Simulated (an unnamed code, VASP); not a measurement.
# BaF2 (Frankdicksonite): VASP beside the unnamed code, part 2 of 2

Wanted: the spread between two codes on one cell, functional and k mesh. The cell is taken from a series of VASP runs on this material, whose earlier steps may have relaxed, scaled or displaced it; both programs get it as it stands.

VASP 6.6.1 and the unnamed code.

So far: Starting point; VASP: zone-centre phonons, LDA.

### 2. VASP: zone-centre phonons, LDA (continued)

Level of this step: LDA; plane waves and PAW (Ba_sv, F) (VASP).

Numbers of over 12 decimals in the logs are rounded to 6 here.

From OUTCAR (step 2):

```text
ion  position               nearest neighbor table
   1  0.000  0.000  0.000-   2 2.64   3 2.64   2 2.64   2 2.64   2 2.64   3 2.64   3 2.64   3 2.64

  LATTYP: Found a face centered cubic cell.
 ALAT       =     6.0899164770

 Subroutine GETGRP returns: Found 48 space group operations
 (whereof 48 operations were pure point group operations)

The static configuration has the point symmetry O_h .

 Found     72 irreducible k-points:

   k-points           NKPTS =     72   k-points in BZ     NKDIM =     72   number of bands    NBANDS=     18

   dimension x,y,z NGX =    36 NGY =   36 NGZ =   36
   dimension x,y,z NGXF=    72 NGYF=   72 NGZF=   72

   ENCUT  =  560.0 eV  41.16 Ry    6.42 a.u.   8.31  8.31  8.31*2*pi/ulx,y,z

   NELECT =      24.0000    total number of electrons

 k-points in reciprocal lattice and weights: Automatic mesh
   0.00000000  0.00000000  0.00000000       0.001
   0.08333333  0.00000000  0.00000000       0.005
   0.16666667  0.00000000  0.00000000       0.005
   0.25000000  0.00000000  0.00000000       0.005
   0.33333333  0.00000000  0.00000000       0.005
   0.41666667  0.00000000  0.00000000       0.005
   0.50000000  0.00000000  0.00000000       0.002
   0.08333333  0.08333333  0.00000000       0.003
   0.16666667  0.08333333  0.00000000       0.014
[...]
-0.33333333  0.50000000  0.16666667       0.007
  -0.25000000  0.50000000  0.25000000       0.003

 average (electrostatic) potential at core
       1 -35.9552       2 -77.3594       3 -77.3594

  Total       -0.0006873     -0.0006873     -0.0006873      0.0000000      0.0000000     -0.0000000
  in kB       -0.0195011     -0.0195011     -0.0195011      0.0000000      0.0000000     -0.0000000
  external PRESSURE =      -0.0195011 kB  Pullay stress =       0.0000000 kB

  energy-cutoff  :      560.00
  volume of cell :       56.46
      direct lattice vectors                 reciprocal lattice vectors
     0.000000000  3.044958239  3.044958239    -0.164205865  0.164205865  0.164205865
     3.044958239  0.000000000  3.044958239     0.164205865 -0.164205865  0.164205865
     3.044958239  3.044958239  0.000000000     0.164205865  0.164205865 -0.164205865

 POSITION                                       TOTAL-FORCE (eV/Angst)
 -----------------------------------------------------------------------------------
      0.00000      0.00000      0.00000         0.000000     -0.000000      0.000000
      4.56744      4.56744      4.56744         0.000000      0.000000      0.000000
      1.52248      1.52248      1.52248        -0.000000     -0.000000     -0.000000
 -----------------------------------------------------------------------------------
    total drift:                                0.000000      0.000000      0.000000

 MACROSCOPIC STATIC DIELECTRIC TENSOR (including local field effects in DFT)
 ------------------------------------------------------
           2.442115     0.000000    -0.000000
           0.000000     2.442115     0.000000
           0.000000     0.000000     2.442115
 ------------------------------------------------------

 PIEZOELECTRIC TENSOR (including local field effects)  for field in x, y, z        (C/m^2)
          XX          YY          ZZ          XY          YZ          ZX
  --------------------------------------------------------------------------------
  x     0.00000     0.00000     0.00000     0.00000     0.00000     0.00000
  y     0.00000     0.00000     0.00000     0.00000     0.00000     0.00000
  z     0.00000     0.00000     0.00000     0.00000     0.00000     0.00000

 BORN EFFECTIVE CHARGES (including local field effects) (in |e|, cummulative output)
 ---------------------------------------------------------------------------------
 ion    1
    1     2.60126     0.00000     0.00000
    2     0.00000     2.60126     0.00000
    3     0.00000     0.00000     2.60126
 ion    2
    1    -1.30063     0.00000     0.00000
    2     0.00000    -1.30063     0.00000
    3     0.00000     0.00000    -1.30063
 ion    3
    1    -1.30063     0.00000     0.00000
    2     0.00000    -1.30063     0.00000
    3     0.00000     0.00000    -1.30063

 Eigenvectors and eigenvalues of the dynamical matrix
 ----------------------------------------------------

   1 f  =    7.807192 THz    49.054032 2PiTHz  260.419885 cm-1    32.287936 meV
             X         Y         Z           dx          dy          dz
      0.000000  0.000000  0.000000     0.000000    0.000000    0.000000
      4.567437  4.567437  4.567437     0.635082    0.309937   -0.024705
      1.522479  1.522479  1.522479    -0.635082   -0.309937    0.024705

   2 f  =    7.807192 THz    49.054032 2PiTHz  260.419885 cm-1    32.287936 meV
             X         Y         Z           dx          dy          dz
      0.000000  0.000000  0.000000    -0.000000   -0.000000   -0.000000
      4.567437  4.567437  4.567437     0.037563   -0.020709    0.705805
      1.522479  1.522479  1.522479    -0.037563    0.020709   -0.705805

   3 f  =    7.807192 THz    49.054032 2PiTHz  260.419885 cm-1    32.287936 meV
             X         Y         Z           dx          dy          dz
      0.000000  0.000000  0.000000     0.000000    0.000000   -0.000000
      4.567437  4.567437  4.567437    -0.308642    0.635225    0.035064
      1.522479  1.522479  1.522479     0.308642   -0.635225   -0.035064

   4 f  =    6.164434 THz    38.732283 2PiTHz  205.623397 cm-1    25.494041 meV
             X         Y         Z           dx          dy          dz
      0.000000  0.000000  0.000000    -0.176980   -0.282165   -0.326711
      4.567437  4.567437  4.567437     0.237244    0.378244    0.437958
      1.522479  1.522479  1.522479     0.237244    0.378244    0.437958

   5 f  =    6.164434 THz    38.732283 2PiTHz  205.623397 cm-1    25.494041 meV
             X         Y         Z           dx          dy          dz
      0.000000  0.000000  0.000000    -0.234933    0.359187   -0.182948
      4.567437  4.567437  4.567437     0.314930   -0.481493    0.245244
      1.522479  1.522479  1.522479     0.314930   -0.481493    0.245244

   6 f  =    6.164434 THz    38.732283 2PiTHz  205.623397 cm-1    25.494041 meV
             X         Y         Z           dx          dy          dz
      0.000000  0.000000  0.000000    -0.362164   -0.095115    0.278332
      4.567437  4.567437  4.567437     0.485484    0.127503   -0.373107
      1.522479  1.522479  1.522479     0.485484    0.127503   -0.373107

   7 f/i=    0.007168 THz     0.045036 2PiTHz    0.239091 cm-1     0.029643 meV
             X         Y         Z           dx          dy          dz
      0.000000  0.000000  0.000000    -0.860867   -0.089109   -0.182454
      4.567437  4.567437  4.567437    -0.321097   -0.033237   -0.068054
      1.522479  1.522479  1.522479    -0.321097   -0.033237   -0.068054

   8 f/i=    0.007168 THz     0.045036 2PiTHz    0.239091 cm-1     0.029643 meV
             X         Y         Z           dx          dy          dz
      0.000000  0.000000  0.000000    -0.089171    0.879937   -0.009019
      4.567437  4.567437  4.567437    -0.033260    0.328210   -0.003364
      1.522479  1.522479  1.522479    -0.033260    0.328210   -0.003364

   9 f/i=    0.007168 THz     0.045036 2PiTHz    0.239091 cm-1     0.029643 meV
             X         Y         Z           dx          dy          dz
      0.000000  0.000000  0.000000     0.182424    0.009616   -0.865419
      4.567437  4.567437  4.567437     0.068043    0.003587   -0.322795
      1.522479  1.522479  1.522479     0.068043    0.003587   -0.322795

 MACROSCOPIC STATIC DIELECTRIC TENSOR IONIC CONTRIBUTION
 ------------------------------------------------------
           4.674313    -0.000000    -0.000000
          -0.000000     4.674313     0.000000
          -0.000000     0.000000     4.674313
 ------------------------------------------------------

 ELASTIC MODULI CONTR FROM IONIC RELAXATION (kBar)
 Direction    XX          YY          ZZ          XY          YZ          ZX
 --------------------------------------------------------------------------------
 XX          -0.0000      0.0000      0.0000     -0.0000      0.0000      0.0000
 YY           0.0000     -0.0000      0.0000     -0.0000     -0.0000     -0.0000
 ZZ           0.0000      0.0000     -0.0000      0.0000     -0.0000      0.0000
 XY          -0.0000     -0.0000      0.0000   -170.5713     -0.0000     -0.0000
 YZ           0.0000     -0.0000     -0.0000     -0.0000   -170.5713      0.0000
 ZX           0.0000     -0.0000      0.0000     -0.0000      0.0000   -170.5713
 --------------------------------------------------------------------------------

 PIEZOELECTRIC TENSOR IONIC CONTR  for field in x, y, z        (C/m^2)
          XX          YY          ZZ          XY          YZ          ZX
  --------------------------------------------------------------------------------
  x     0.00000    -0.00000    -0.00000     0.00000    -0.00000    -0.00000
  y     0.00000     0.00000    -0.00000     0.00000    -0.00000    -0.00000
  z     0.00000    -0.00000     0.00000    -0.00000    -0.00000    -0.00000
```

Energies printed during the response cycles are not total energies of the cell. Harder data sets than Ba_sv exist (the GW ones), and pressures, volumes and forces can shift noticeably with them.

### 3. The unnamed code: zone-centre phonons, LDA

The unnamed code runs on its default PAW (the set named soft_2) files.

The same cell, functional (in two slightly different forms) and mesh now go to the unnamed code, which takes its cutoff from its data sets.

input.yaml

```yaml
crystal:
  lattice:
    - [0.0, 3.0449582385, 3.0449582385]
    - [3.0449582385, 0.0, 3.0449582385]
    - [3.0449582385, 3.0449582385, 0.0]
  atoms:
    - { symbol: Ba, position: [0.0, 0.0, 0.0] }
    - { symbol: F, position: [0.75, 0.75, 0.75] }
    - { symbol: F, position: [0.25, 0.25, 0.25] }
hamiltonian:
  xc: lda
  pseudopotentials: { kind: paw }
kpoints:
  mp_grid: { grid: [12, 12, 12] }
scf:
  occupations: { method: fixed }
phonons:
  method: dfpt
  qpoints: [[0, 0, 0]]
  dielectric: true
  rigid_motions: translations
```

Command:

```sh
$ dft run input.yaml --threads 4 --pin off --max-ram 9216MiB --backend cpu --events-out ev --progress --plain --runs-dir out
```

The program printed:

```text
Engine: dft, aarch64-unknown-linux-gnu
Pseudopotentials: kind: paw
Pseudopotential: Ba, paw, valence charge 10, recommended cutoff 420 eV (normal), Ba.paw
Pseudopotential: F, paw, valence charge 7, recommended cutoff 420 eV (normal), F.paw
Functional definition: SPW92
  exchange = slater_x
  correlation = pw_c
Crystal: 3 atoms, lattice volume = 56.464 Å³
Basis set: ecut = 420 eV, 1067 PW (Γ), exchange–correlation on 60×60×60 points (8 copies of the dense FFT grid, shifted against one another)
Bands: 16, of which v1, the nominal top of the filled ones, is band 12 counted from 1 (11 counted from 0)
Symmetry: 48 space group operations
k-points: 280 of 1728 (irreducible under 4 space group operations, time reversal used)
Non-local potential: Ba, projectors of the file, l = 0: 3, l = 1: 2, l = 2: 2, l = 3: 2
Non-local potential: F, projectors of the file, l = 0: 2, l = 1: 2, l = 2: 1
PAW form: soft (Blöchl's): semilocal exchange-correlation on the pseudo side does not see the compensation charge
PAW frozen core: Ba, regenerated for the run's functional, and the local potential with it (the file was generated under x = pbe(κ = 0.804, μ = 0.219515), c = pbe(β = 0.066725))
PAW frozen core: F, regenerated for the run's functional, and the local potential with it (the file was generated under x = pbe(κ = 0.804, μ = 0.219515), c = pbe(β = 0.066725))
PAW one-centre angular grid: Ba, 194 points (default); XC on 64 Gauss nodes
PAW one-centre angular grid: F, 110 points (default); XC on 64 Gauss nodes
Initial density: superposition of atomic densities (neutral atoms: chi_scale 0, normalization atom), corrected by the library's trained network
Initial wavefunctions: pseudopotential atomic-orbital guess
Functional: x = slater, c = lda
SCF iter   1: F=—  HF=-7373.376576 eV  |F-HF|=—  |Δ(HF+E_count)|=         —  Δρ=1.66e-2  dr2=1.16e-1  ethr=1.77e-3  ⟨swp⟩=4.7  Hψ=23393  notcnv=0  defer=450
preconditioner: auto → none  [insulator: Δε(μ)=6.400 eV  Ē_g=16.581 eV  n_scr=14 (ndim 8)  ℏωp=24.2 eV  f_vac=0.129  ε∞_Penn≈3.1]
SCF iter   2: F=—  HF=-7373.355536 eV  |F-HF|=—  |Δ(HF+E_count)|=   2.10e-2  Δρ=1.12e-2  dr2=3.88e-2  ethr=4.84e-4  ⟨swp⟩=2.3  Hψ=10577  notcnv=0  defer=430
SCF iter   3: F=—  HF=-7373.343989 eV  |F-HF|=—  |Δ(HF+E_count)|=   1.15e-2  Δρ=1.45e-3  dr2=5.57e-4  ethr=1.62e-4  ⟨swp⟩=2.5  Hψ=7057  notcnv=0  defer=519
SCF iter   4: F=—  HF=-7373.343835 eV  |F-HF|=—  |Δ(HF+E_count)|=   1.54e-4  Δρ=1.60e-4  dr2=6.58e-6  ethr=2.32e-6  ⟨swp⟩=2.8  Hψ=9942  notcnv=0  defer=538
SCF iter   5: F=—  HF=-7373.343833 eV  |F-HF|=—  |Δ(HF+E_count)|=   1.63e-6  Δρ=1.05e-5  dr2=4.99e-8  ethr=2.74e-8  ⟨swp⟩=2.3  Hψ=7553  notcnv=0  defer=302
SCF iter   6: F=—  HF=-7373.343832 eV  |F-HF|=—  |Δ(HF+E_count)|=   7.96e-7  Δρ=2.52e-6  dr2=2.04e-9  ethr=2.08e-10  ⟨swp⟩=2.0  Hψ=7834  notcnv=0  defer=184
SCF iter   7: F=-7373.343832 eV  HF=-7373.343832 eV  |F-HF|=1.82e-12  |Δ(HF+E_count)|=  2.73e-10  Δρ=1.48e-7  dr2=4.25e-12  ethr=1.00e-12  ⟨swp⟩=10.1  Hψ=35175  notcnv=0
SCF 1 converged in 7 iterations: F = -7373.343832 eV  dr2 = 4.25e-12
  greatest PAW one-centre occupation: 0.956 electrons in one spin orbital (limit 2), on the Ba atom at site 0 (counted from 0), in its partial waves of l = 0
NSCF: frozen V_eff on 1 k-points
DFPT response loops at Γ: preconditioner auto → none (the input reference at scf.mixing.eps_inf says where Resta's filter doesn't serve); β = 0.50; Broyden in place of MSR1
SCF converged after 7 iterations
Free energy (F): -7373.343832 eV
Harris-Foulkes:  -7373.343832 eV  (|F-HF|=1.82e-12)
Internal energy: -7373.343832 eV  (E = F + TS)
E sigma→0 (E₀):  -7373.343832 eV
Fermi energy:    3.228128 eV
--- Per-component energies (eV) ---
  E_band       = -96.957118
  E_kinetic    = 581.376016
  E_local      = -1511.600353  (includes V_loc(G=0)·N_el)
  E_nonlocal   = 211.417672
  E_hartree    = 567.352745
  E_xc         = -324.915019
  E_vxc        = -340.400242  (∫ρ·V_xc dr)
  E_paw        = -5432.512471  (= ΣΔE_a)
  E_vpaw       = -172.459672  (= ΣTr[D̂ρ^β])
  E_aug_tail   = 0.004014  (compensation charges beyond the density's cutoff)
  E_ewald      = -1464.975455
  E_core_change = 0.509019  (= ΣΔE_core)
  E_smearing   = -0.000000  (= −TS)
  E_closure    = -0.000000  (closes the sum)
  Σ components = -7373.343832   (vs F -7373.343832, Δ=0.00e0)
--- Band table (eV; the first three rows and the last of 280) ---
  k-point 0: bands = [... 8 lower, 1.5172, 3.0834, 3.0834, 3.0834, 9.9024, 12.5991, 12.5991, 15.0629]
  k-point 1: bands = [... 8 lower, 1.6056, 3.0261, 3.0740, 3.0740, 10.0745, 12.5881, 12.5881, 14.9581]
  k-point 2: bands = [... 8 lower, 1.8454, 2.8877, 3.0539, 3.0539, 10.5299, 12.5669, 12.5669, 14.6902]
  k-point 279: bands = [... 8 lower, 2.8338, 2.8469, 2.8469, 2.9261, 10.6377, 13.2431, 13.3990, 13.3990]
--- Phonons (Γ-DFPT): 2 representative perturbations + reference, on 280 of 1728 k-points (Σ response iterations 7) ---
  k mesh reduced under 4 symmetry operations, with k and −k counted as one. Each operation leaves every solved perturbation unchanged. A smaller set is not considered because the run solves the response to a homogeneous field
  ASR residual: 5.575e-5 → 0.000e0 eV/Å²; symmetrization residual: 8.640e-7 eV/Å²
  ASR residual per site (eV/Å²): 8.61e-6 5.58e-5 5.58e-5
  Γ frequencies (cm⁻¹): 0.00 0.00 0.00 188.58 188.58 188.58 245.60 245.60 245.60
  ε∞ (high-frequency dielectric tensor):
        2.445580     0.000000    -0.000000
        0.000000     2.445580     0.000000
       -0.000000    -0.000000     2.445580
  ε⁰ (static dielectric tensor: ions relaxed, cell fixed):
        8.115507     0.000000    -0.000000
        0.000000     8.115507     0.000000
       -0.000000     0.000000     8.115507
  ε⁰ − ε∞ (ionic part):
        5.669927     0.000000    -0.000000
        0.000000     5.669927     0.000000
       -0.000000     0.000000     5.669927
  softest optical mode at Γ: 188.58 cm⁻¹; the repairs (sum rule, projections) moved no ω² at Γ by more than (0.95 cm⁻¹)²
  Born effective charges Z* (e; rows j = field, columns β = displacement):
    site 0:
         2.62417   -0.00000   -0.00000
         0.00000    2.62417   -0.00000
         0.00000    0.00000    2.62417
    site 1:
        -1.31208    0.00000   -0.00000
         0.00000   -1.31208    0.00000
         0.00000   -0.00000   -1.31208
    site 2:
        -1.31208   -0.00000    0.00000
         0.00000   -1.31208    0.00000
         0.00000   -0.00000   -1.31208
  Z* charge neutrality: 1.478e-5 e pre-enforcement
  k-mesh period / interband length: 51.7 Å / 0.96 Å = 54.06 at k = (0.0000, 0.0000, 0.0000), direct gap 6.819 eV — 14 or more, which is no proof of convergence
  optical modes at Γ without the LO–TO term, one row a degenerate level:
      ω (cm⁻¹)  modes    IR ((D/Å)²/amu)
        188.58      3            16.0142
        245.60      3             0.0000
  optical modes at Γ + LO–TO along q̂ = [1.0000, 0.0000, 0.0000]:
      ω (cm⁻¹)  modes    IR ((D/Å)²/amu)
        188.58      2            10.6761
        245.60      3             0.0000
        343.53      1             5.3381
  optical modes at Γ + LO–TO along q̂ = [0.0000, 1.0000, 0.0000]:
      ω (cm⁻¹)  modes    IR ((D/Å)²/amu)
        188.58      2            10.6761
        245.60      3             0.0000
        343.53      1             5.3381
  optical modes at Γ + LO–TO along q̂ = [0.0000, 0.0000, 1.0000]:
      ω (cm⁻¹)  modes    IR ((D/Å)²/amu)
        188.58      2            10.6761
        245.60      3             0.0000
        343.53      1             5.3381
--- Phonons (arbitrary-q DFPT): 1 explicit q-point ---
  q = [0, 0, 0] (of the zone-centre solve; hermiticity 4.22e-7, symmetrization 1.10e-8): -0.00 -0.00 0.00 188.58 188.58 188.58 245.60 245.60 245.60
  sum rule: each row above includes the acoustic sum rule's correction from the zone centre's row sums; it moved no ω² by more than (0.89 cm⁻¹)²
```

Elapsed: 30 s, on 4 threads of Arm Neoverse V1, shared host; peak memory 1.2 GiB; 1.9 min of CPU time.

### 4. Differences

Known differences besides the potentials themselves: the two LDA forms differ slightly; the cutoff is 420 eV in the unnamed code and 560 eV in VASP; VASP's log shows a relativistic correction to its local exchange, the unnamed code's none. Total energies have different zeros and are not compared.

Both answers:

| quantity | unnamed code | VASP | difference |
| --- | --- | --- | --- |
| ε∞ xx | 2.45 | 2.44 | +0.14 % |
| ε∞ yy | 2.45 | 2.44 | +0.14 % |
| ε∞ zz | 2.45 | 2.44 | +0.14 % |
| Born charge of Ba1 (mean of the diagonal) (e) | 2.62 | 2.60 | +0.02 |
| Born charge of F2 (mean of the diagonal) (e) | -1.31 | -1.30 | -0.01 |
| optical mode 1 to 3 (cm⁻¹) | 188.6 | 205.6 | -8.29 % |
| optical mode 4 to 6 (cm⁻¹) | 245.6 | 260.4 | -5.69 % |

Modes are paired by rising frequency and degeneracy, not by their patterns, so a pair may still set unlike modes beside each other.

### 5. Further runs

Further runs change the set-up of one program: the unnamed code's method, potentials or start, or VASP's data sets, cutoff or form of LDA. The table gives the unnamed code less VASP for each quantity, since a change that brings one quantity closer may part another.

| run | ε∞ xx (%) | ε∞ yy (%) | ε∞ zz (%) | optical mode 1 to 3 (%) | optical mode 4 to 6 (%) | Born charge of Ba1 (mean of the diagonal) (e) |
| --- | --- | --- | --- | --- | --- | --- |
| as above | 0.14 | 0.14 | 0.14 | -8.3 | -5.7 | 0.023 |
| cores kept as stored | 0.18 | 0.18 | 0.18 | -8.1 | -5.6 | 0.024 |
| unnamed code's all-electron LAPW method |  |  |  | -8.4 | -5.6 |  |
| norm-conserving potentials (cutoff 1143 eV) | -0.050 | -0.050 | -0.050 | -9.0 | -6.0 | 0.022 |

Wall times of the further runs, in the table's order: the unnamed code 30 s, the unnamed code 67 s and the unnamed code 2.1 min, on 4 threads of Arm Neoverse V1, shared host.

### 6. Summary of results

* r.m.s. difference of the optical zone-centre modes, each program's sorted by frequency (zone-centre phonons, LDA): 16 cm⁻¹
* difference in optical mode 1 to 3 (zone-centre phonons, LDA): -8.3 %

**Reading.** The r.m.s. difference of the optical zone-centre modes, each program's sorted by frequency is 16 cm⁻¹ (zone-centre phonons, LDA). Among the rows given in per cent, the largest difference of the zone-centre phonons, LDA pair is in optical mode 1 to 3, -8.3 %. Zone-centre phonons, LDA, cores kept as stored: the difference in ε∞ xx goes from 0.14 to 0.18 %; the difference in ε∞ yy goes from 0.14 to 0.18 %; the difference in ε∞ zz goes from 0.14 to 0.18 %. Zone-centre phonons, LDA, norm-conserving potentials (cutoff 1143 eV): the difference in ε∞ xx goes from 0.14 to -0.050 %; the difference in ε∞ yy goes from 0.14 to -0.050 %; the difference in ε∞ zz goes from 0.14 to -0.050 %. 1 further run of this series is not shown here. How closely two codes agree says nothing of how well the functional describes the real material.

[Lines on the potential files, build, host, timing and source positions are cut from VASP's logs without a mark.]

[Logs are printed without paths, hosts, clocks, repeated set-up lines and the standing remarks that a program may print on its own settings, such as how far it seeks lower states.]

[Hosts, paths, dates, database ids (printed as entryN), source tags and the programs' standing remarks are cut or masked in the printed files.]
